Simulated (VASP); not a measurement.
# TlS (Pm-3m) in VASP: single point with PBEsol+D3(BJ)

Aim: the single point of TlS with PBEsol+D3(BJ).

All numbers are computed with VASP 6.6.1; they aren't measurements. Logs are shortened: lines on timing, memory, paths and dates and some standing lists are left out, and cuts for length are marked.

## Step 1: The cell of the first run

The structure is cubic, space group Pm-3m (No. 221). Conventional cell: a = 3.596 Å, b = 3.596 Å, c = 3.596 Å, α = 90.00°, β = 90.00°, γ = 90.00°. Within 4.1 Å of Tl (site symmetry m-3m) lie 8 S at 3.11 Å and 6 Tl at 3.60 Å. Within 4.1 Å of S (site symmetry m-3m) lie 8 Tl at 3.11 Å and 6 S at 3.60 Å.

## Step 2: Single point, PBEsol+D3(BJ)

INCAR

```
SYSTEM = TlS
ALGO = Normal ; EDIFF = 1E-6
ENCUT = 500 ; GGA = PS
GGA_COMPAT = .False. ; ISIF = 2
ISMEAR = 1 ; IVDW = 12
LASPH = .True. ; LCHARG = .False.
LREAL = .False. ; LWAVE = .False.
NBANDS = 16 ; NELM = 120
PREC = Accurate ; SIGMA = 0.05
```

KPOINTS

```
k-points
0
Gamma
  7 7 7
  0 0 0
```

POSCAR

```
TlS
1.0
    3.5956350000      0.0000000000      0.0000000000
    0.0000000000      3.5956350000      0.0000000000
    0.0000000000      0.0000000000      3.5956350000
Tl S
1 1
Direct
    0.5000000000      0.5000000000      0.5000000000
    0.0000000000      0.0000000000      0.0000000000
```

Potentials or basis: VASP PAW PBE potentials, release 64 (Tl_d, S).

Run with:

```sh
$ cat potpaw_PBE.64/Tl_d/POTCAR potpaw_PBE.64/S/POTCAR > POTCAR
$ mpirun -np 1 vasp_std > vasp.out
```

OUTCAR:

```text
SYSTEM = TlS
   EDIFF = 1E-6
   ENCUT = 500
   GGA = PS
   ISIF = 2
   ISMEAR = 1
   IVDW = 12
   LASPH = .True.
   LREAL = .False.
   NELM = 120
   PREC = Accurate
 IVDW          = 12

 ion  position               nearest neighbor table
   1  0.500  0.500  0.500-   2 3.11   2 3.11   2 3.11   2 3.11   2 3.11   2 3.11   2 3.11   2 3.11

   2  0.000  0.000  0.000-   1 3.11   1 3.11   1 3.11   1 3.11   1 3.11   1 3.11   1 3.11   1 3.11

  LATTYP: Found a simple cubic cell.
 ALAT       =     3.5956350000

  Lattice vectors:

 A1 = (   3.5956350000,   0.0000000000,   0.0000000000)
 A2 = (   0.0000000000,   3.5956350000,   0.0000000000)
 A3 = (   0.0000000000,   0.0000000000,   3.5956350000)

Analysis of symmetry for initial positions (statically):
=====================================================================
 Subroutine PRICEL returns:
 Original cell was already a primitive cell.

 Routine SETGRP: Setting up the symmetry group for a
 simple cubic supercell.

 Subroutine GETGRP returns: Found 48 space group operations
 (whereof 48 operations were pure point group operations)
 out of a pool of 48 trial point group operations.

The static configuration has the point symmetry O_h .

Analysis of symmetry for dynamics (positions and initial velocities):
=====================================================================
 Subroutine PRICEL returns:
 Original cell was already a primitive cell.

 Routine SETGRP: Setting up the symmetry group for a
 simple cubic supercell.

 Subroutine GETGRP returns: Found 48 space group operations
 (whereof 48 operations were pure point group operations)
 out of a pool of 48 trial point group operations.

The dynamic configuration has the point symmetry O_h .

 Subroutine INISYM returns: Found 48 space group operations
 (whereof 48 operations are pure point group operations),
 and found     1 'primitive' translations

----------------------------------------------------------------------------------------

                                     Primitive cell

  volume of cell :      46.4865

  direct lattice vectors                    reciprocal lattice vectors
     3.595635000  0.000000000  0.000000000     0.278114992  0.000000000  0.000000000
     0.000000000  3.595635000  0.000000000     0.000000000  0.278114992  0.000000000
     0.000000000  0.000000000  3.595635000     0.000000000  0.000000000  0.278114992

  length of vectors
     3.595635000  3.595635000  3.595635000     0.278114992  0.278114992  0.278114992

  position of ions in fractional coordinates (direct lattice)
     0.500000000  0.500000000  0.500000000
     0.000000000  0.000000000  0.000000000

  ion indices of the primitive-cell ions
   primitive index   ion index
                 1           1
                 2           2

----------------------------------------------------------------------------------------

 KPOINTS: k-points

Automatic generation of k-mesh.
 Grid dimensions read from file:
 generate k-points for:    7    7    7

 Generating k-lattice:

  Cartesian coordinates                     Fractional coordinates (reciprocal lattice)
     0.039730713  0.000000000  0.000000000     0.142857143  0.000000000  0.000000000
     0.000000000  0.039730713  0.000000000     0.000000000  0.142857143  0.000000000
     0.000000000  0.000000000  0.039730713     0.000000000  0.000000000  0.142857143

  Length of vectors
     0.039730713  0.039730713  0.039730713

  Shift w.r.t. Gamma in fractional coordinates (k-lattice)
     0.000000000  0.000000000  0.000000000

 Subroutine IBZKPT returns following result:
 ===========================================

 Found     20 irreducible k-points:

 Following reciprocal coordinates:
            Coordinates               Weight
  0.000000  0.000000  0.000000      1.000000
  0.142857  0.000000  0.000000      6.000000
  0.285714  0.000000  0.000000      6.000000
  0.428571  0.000000  0.000000      6.000000
  0.142857  0.142857  0.000000     12.000000
  0.285714  0.142857  0.000000     24.000000
[... 12 lines left out ...]
  0.428571  0.428571  0.285714     24.000000
  0.428571  0.428571  0.428571      8.000000
   k-points           NKPTS =     20   k-points in BZ     NKDIM =     20   number of bands    NBANDS=     16
   number of dos      NEDOS =    301   number of ions     NIONS =      2
   total plane-waves  NPLWV =  21952
   dimension x,y,z NGX =    28 NGY =   28 NGZ =   28
   dimension x,y,z NGXF=    56 NGYF=   56 NGZF=   56
   ions per type =               1   1
   NGX,Y,Z   is equivalent  to a cutoff of  12.95, 12.95, 12.95 a.u.
   NGXF,Y,Z  is equivalent  to a cutoff of  25.89, 25.89, 25.89 a.u.
 SYSTEM =  TlS
   PREC   = accura    normal or accurate (medium, high low for compatibility)
   ISTART =      0    job   : 0-new  1-cont  2-samecut
   ICHARG =      2    charge: 1-file 2-atom 10-const
   ISPIN  =      1    spin polarized calculation?
   LNONCOLLINEAR =      F non collinear calculations
   LSORBIT =      F    spin-orbit coupling
   LASPH  =      T    aspherical Exc in radial PAW
   ENCUT  =  500.0 eV  36.75 Ry    6.06 a.u.   6.56  6.56  6.56*2*pi/ulx,y,z
   NELM   =    120;   NELMIN=  2; NELMDL= -5     # of ELM steps
   EDIFF  = 0.1E-05   stopping-criterion for ELM
   LREAL  =      F    real-space projection
   EDIFFG = 0.1E-04   stopping-criterion for IOM
   NSW    =      0    number of steps for IOM
   IBRION =     -1    ionic relax: 0-MD 1-quasi-New 2-CG
   NFREE  =      0    steps in history (QN), initial steepest desc. (CG)
   ISIF   =      2    stress and relaxation
   ISYM   =      2    0-nonsym 1-usesym 2-fastsym
   POTIM  = 0.5000    time-step for ionic-motion
   TEBEG  =    0.0;   TEEND  =   0.0 temperature during run
   PSTRESS=    0.0 pullay stress
   NELECT =      19.0000    total number of electrons
   NUPDOWN=      -1.0000    fix difference up-down
   EMIN   =  10.00;   EMAX   =-10.00  energy-range for DOS
   EFERMI =   0.00;   METHOD = LEGACY
   ISMEAR =     1;   SIGMA  =   0.05  broadening in eV -4-tet -1-fermi 0-gaus
   EFERMI_NEDOS =   21; number of points for ismear=-14 and -15
   IALGO  =     38    algorithm
   IMIX   =      4    mixing-type and parameters
     AMIX     =   0.40;   BMIX     =  1.00
     AMIX_MAG =   1.60;   BMIX_MAG =  1.00
  volume/ion in A,a.u.               =      23.24       156.85
  Fermi-wavevector in a.u.,A,eV,Ry     =   1.214928  2.295880 20.082870  1.476049
  Thomas-Fermi vector in A             =   2.350331
   LORBIT       =      0    0 simple, 1 ext, 2 COOP (PROOUT), +10 PAW based schemes
   GGA     = PS    functional components
   LHFCALC =     F    Hartree Fock is set to
   AEXX    =    0.0000 exact exchange contribution
   IVDW    =    12    specifies the selected vdW correction
   LEPSILON=     F    determine dielectric tensor
   LRPA    =     F    only Hartree local field effects (RPA)
 non-spin polarized calculation
 Methfessel and Paxton  Order N= 1 SIGMA  =   0.05
  energy-cutoff  :      500.00
  volume of cell :       46.49
 maximum number of plane-waves:      1197
 NGX is ok and might be reduce to    28
   NGX = 13   NGY = 13   NGZ = 13

 number of electron      18.9999995 magnetization

 Free energy of the ion-electron system (eV)
  ---------------------------------------------------
  ext. energy  EPLUGINS =         0.00000000
  ---------------------------------------------------
  free energy    TOTEN  =        -7.01062434 eV

  energy without entropy =       -7.01032551  energy(sigma->0) =       -7.01052473

 E-fermi :   5.1636     XC(G=0): -10.4600

 val. band max:        5.1449390859   @ k =   0.4286   0.2857   0.0000
 cond. band min:       5.1827224170   @ k =   0.4286   0.4286   0.0000
 fundamental gap:      0.0377833311
 Fermi energy:         5.1635733729

 k-point     1 :       0.0000    0.0000    0.0000
  band No.  band energies     occupation
      1      -7.5000      2.00000
      2      -5.4598      2.00000
      3      -5.4598      2.00000
      4      -5.0412      2.00000
      5      -5.0412      2.00000
      6      -5.0412      2.00000
[... 8 lines left out ...]
     15      14.3073      0.00000
     16      19.0673      0.00000

 k-point     2 :       0.1429    0.0000    0.0000
  band No.  band energies     occupation
      1      -7.3521      2.00000
      2      -5.4534      2.00000
      3      -5.4050      2.00000
      4      -5.0719      2.00000
      5      -5.0719      2.00000
      6      -5.0383      2.00000
[... 8 lines left out ...]
     15      14.1952      0.00000
     16      19.0083      0.00000

 k-point     3 :       0.2857    0.0000    0.0000
  band No.  band energies     occupation
      1      -6.9681      2.00000
      2      -5.4392      2.00000
      3      -5.2901      2.00000
      4      -5.1394      2.00000
      5      -5.1394      2.00000
      6      -5.0316      2.00000
[... 8 lines left out ...]
     15      16.0994      0.00000
     16      17.8872      0.00000

 k-point     4 :       0.4286    0.0000    0.0000
  band No.  band energies     occupation
      1      -6.5758      2.00000
      2      -5.4277      2.00000
      3      -5.2219      2.00000
      4      -5.1922      2.00000
      5      -5.1922      2.00000
      6      -5.0261      2.00000
[... 8 lines left out ...]
     15      16.8594      0.00000
     16      18.7723      0.00000
[... 248 lines left out ...]
 k-point    18 :       0.4286    0.2857    0.2857
  band No.  band energies     occupation
      1      -6.3804      2.00000
      2      -5.3208      2.00000
      3      -5.2465      2.00000
      4      -5.1201      2.00000
      5      -5.0064      2.00000
      6      -4.6993      2.00000
[... 8 lines left out ...]
     15      16.4159      0.00000
     16      17.6789      0.00000

 k-point    19 :       0.4286    0.4286    0.2857
  band No.  band energies     occupation
      1      -6.2490      2.00000
      2      -5.3259      2.00000
      3      -5.3109      2.00000
      4      -5.0613      2.00000
      5      -4.9283      2.00000
      6      -4.7333      2.00000
[... 8 lines left out ...]
     15      18.4028      0.00000
     16      18.5342      0.00000

 k-point    20 :       0.4286    0.4286    0.4286
  band No.  band energies     occupation
      1      -5.9034      2.00000
      2      -5.3939      2.00000
      3      -5.3939      2.00000
      4      -5.0248      2.00000
      5      -4.9248      2.00000
      6      -4.9248      2.00000
[... 8 lines left out ...]
     15      19.3636      0.00000
     16      19.3636      0.00000

------------------------ aborting loop because EDIFF is reached ----------------------------------------

 Edisp (eV)   -0.65410

 E8    (eV) :    -0.4453

  FORCE on cell =-STRESS in cart. coord.  units (eV):
  Direction    XX          YY          ZZ          XY          YZ          ZX
  --------------------------------------------------------------------------------------
  -------------------------------------------------------------------------------------
  Total      -1.69510    -1.69510    -1.69510     0.00000     0.00000    -0.00000
  in kB     -58.42230   -58.42230   -58.42230     0.00000     0.00000    -0.00000
  external pressure =      -58.42 kB  Pullay stress =        0.00 kB

 VOLUME and BASIS-vectors are now :
 -----------------------------------------------------------------------------
  energy-cutoff  :      500.00
  volume of cell :       46.49
      direct lattice vectors                 reciprocal lattice vectors
     3.595635000  0.000000000  0.000000000     0.278114992  0.000000000  0.000000000
     0.000000000  3.595635000  0.000000000     0.000000000  0.278114992  0.000000000
     0.000000000  0.000000000  3.595635000     0.000000000  0.000000000  0.278114992

 POSITION                                       TOTAL-FORCE (eV/Angst)
 -----------------------------------------------------------------------------------
      1.79782      1.79782      1.79782         0.000000      0.000000      0.000000
      0.00000      0.00000      0.00000         0.000000      0.000000      0.000000
 -----------------------------------------------------------------------------------
    total drift:                                0.000000      0.000000      0.000000

  FREE ENERGIE OF THE ION-ELECTRON SYSTEM (eV)
  ---------------------------------------------------
  free  energy   TOTEN  =        -7.6647195729 eV

  energy  without entropy=       -7.6644207481  energy(sigma->0) =       -7.66461996
```

Run time: 6.3 s. Hardware: 1 thread of Intel Xeon 6975P-C (Granite Rapids), shared host; peak memory 0.17 GiB.

What came out:

```
Free energy                : -7.6647 eV
Pressure                   : -5.8 GPa
Dispersion energy per atom : -0.327 eV
```

Caveat: the PAW data sets were made with another functional, which shifts forces and pressure a little; spin-orbit coupling is left out, which moves the levels of the heavy elements; pairwise dispersion overbinds metals, which lowers pressure and volume.
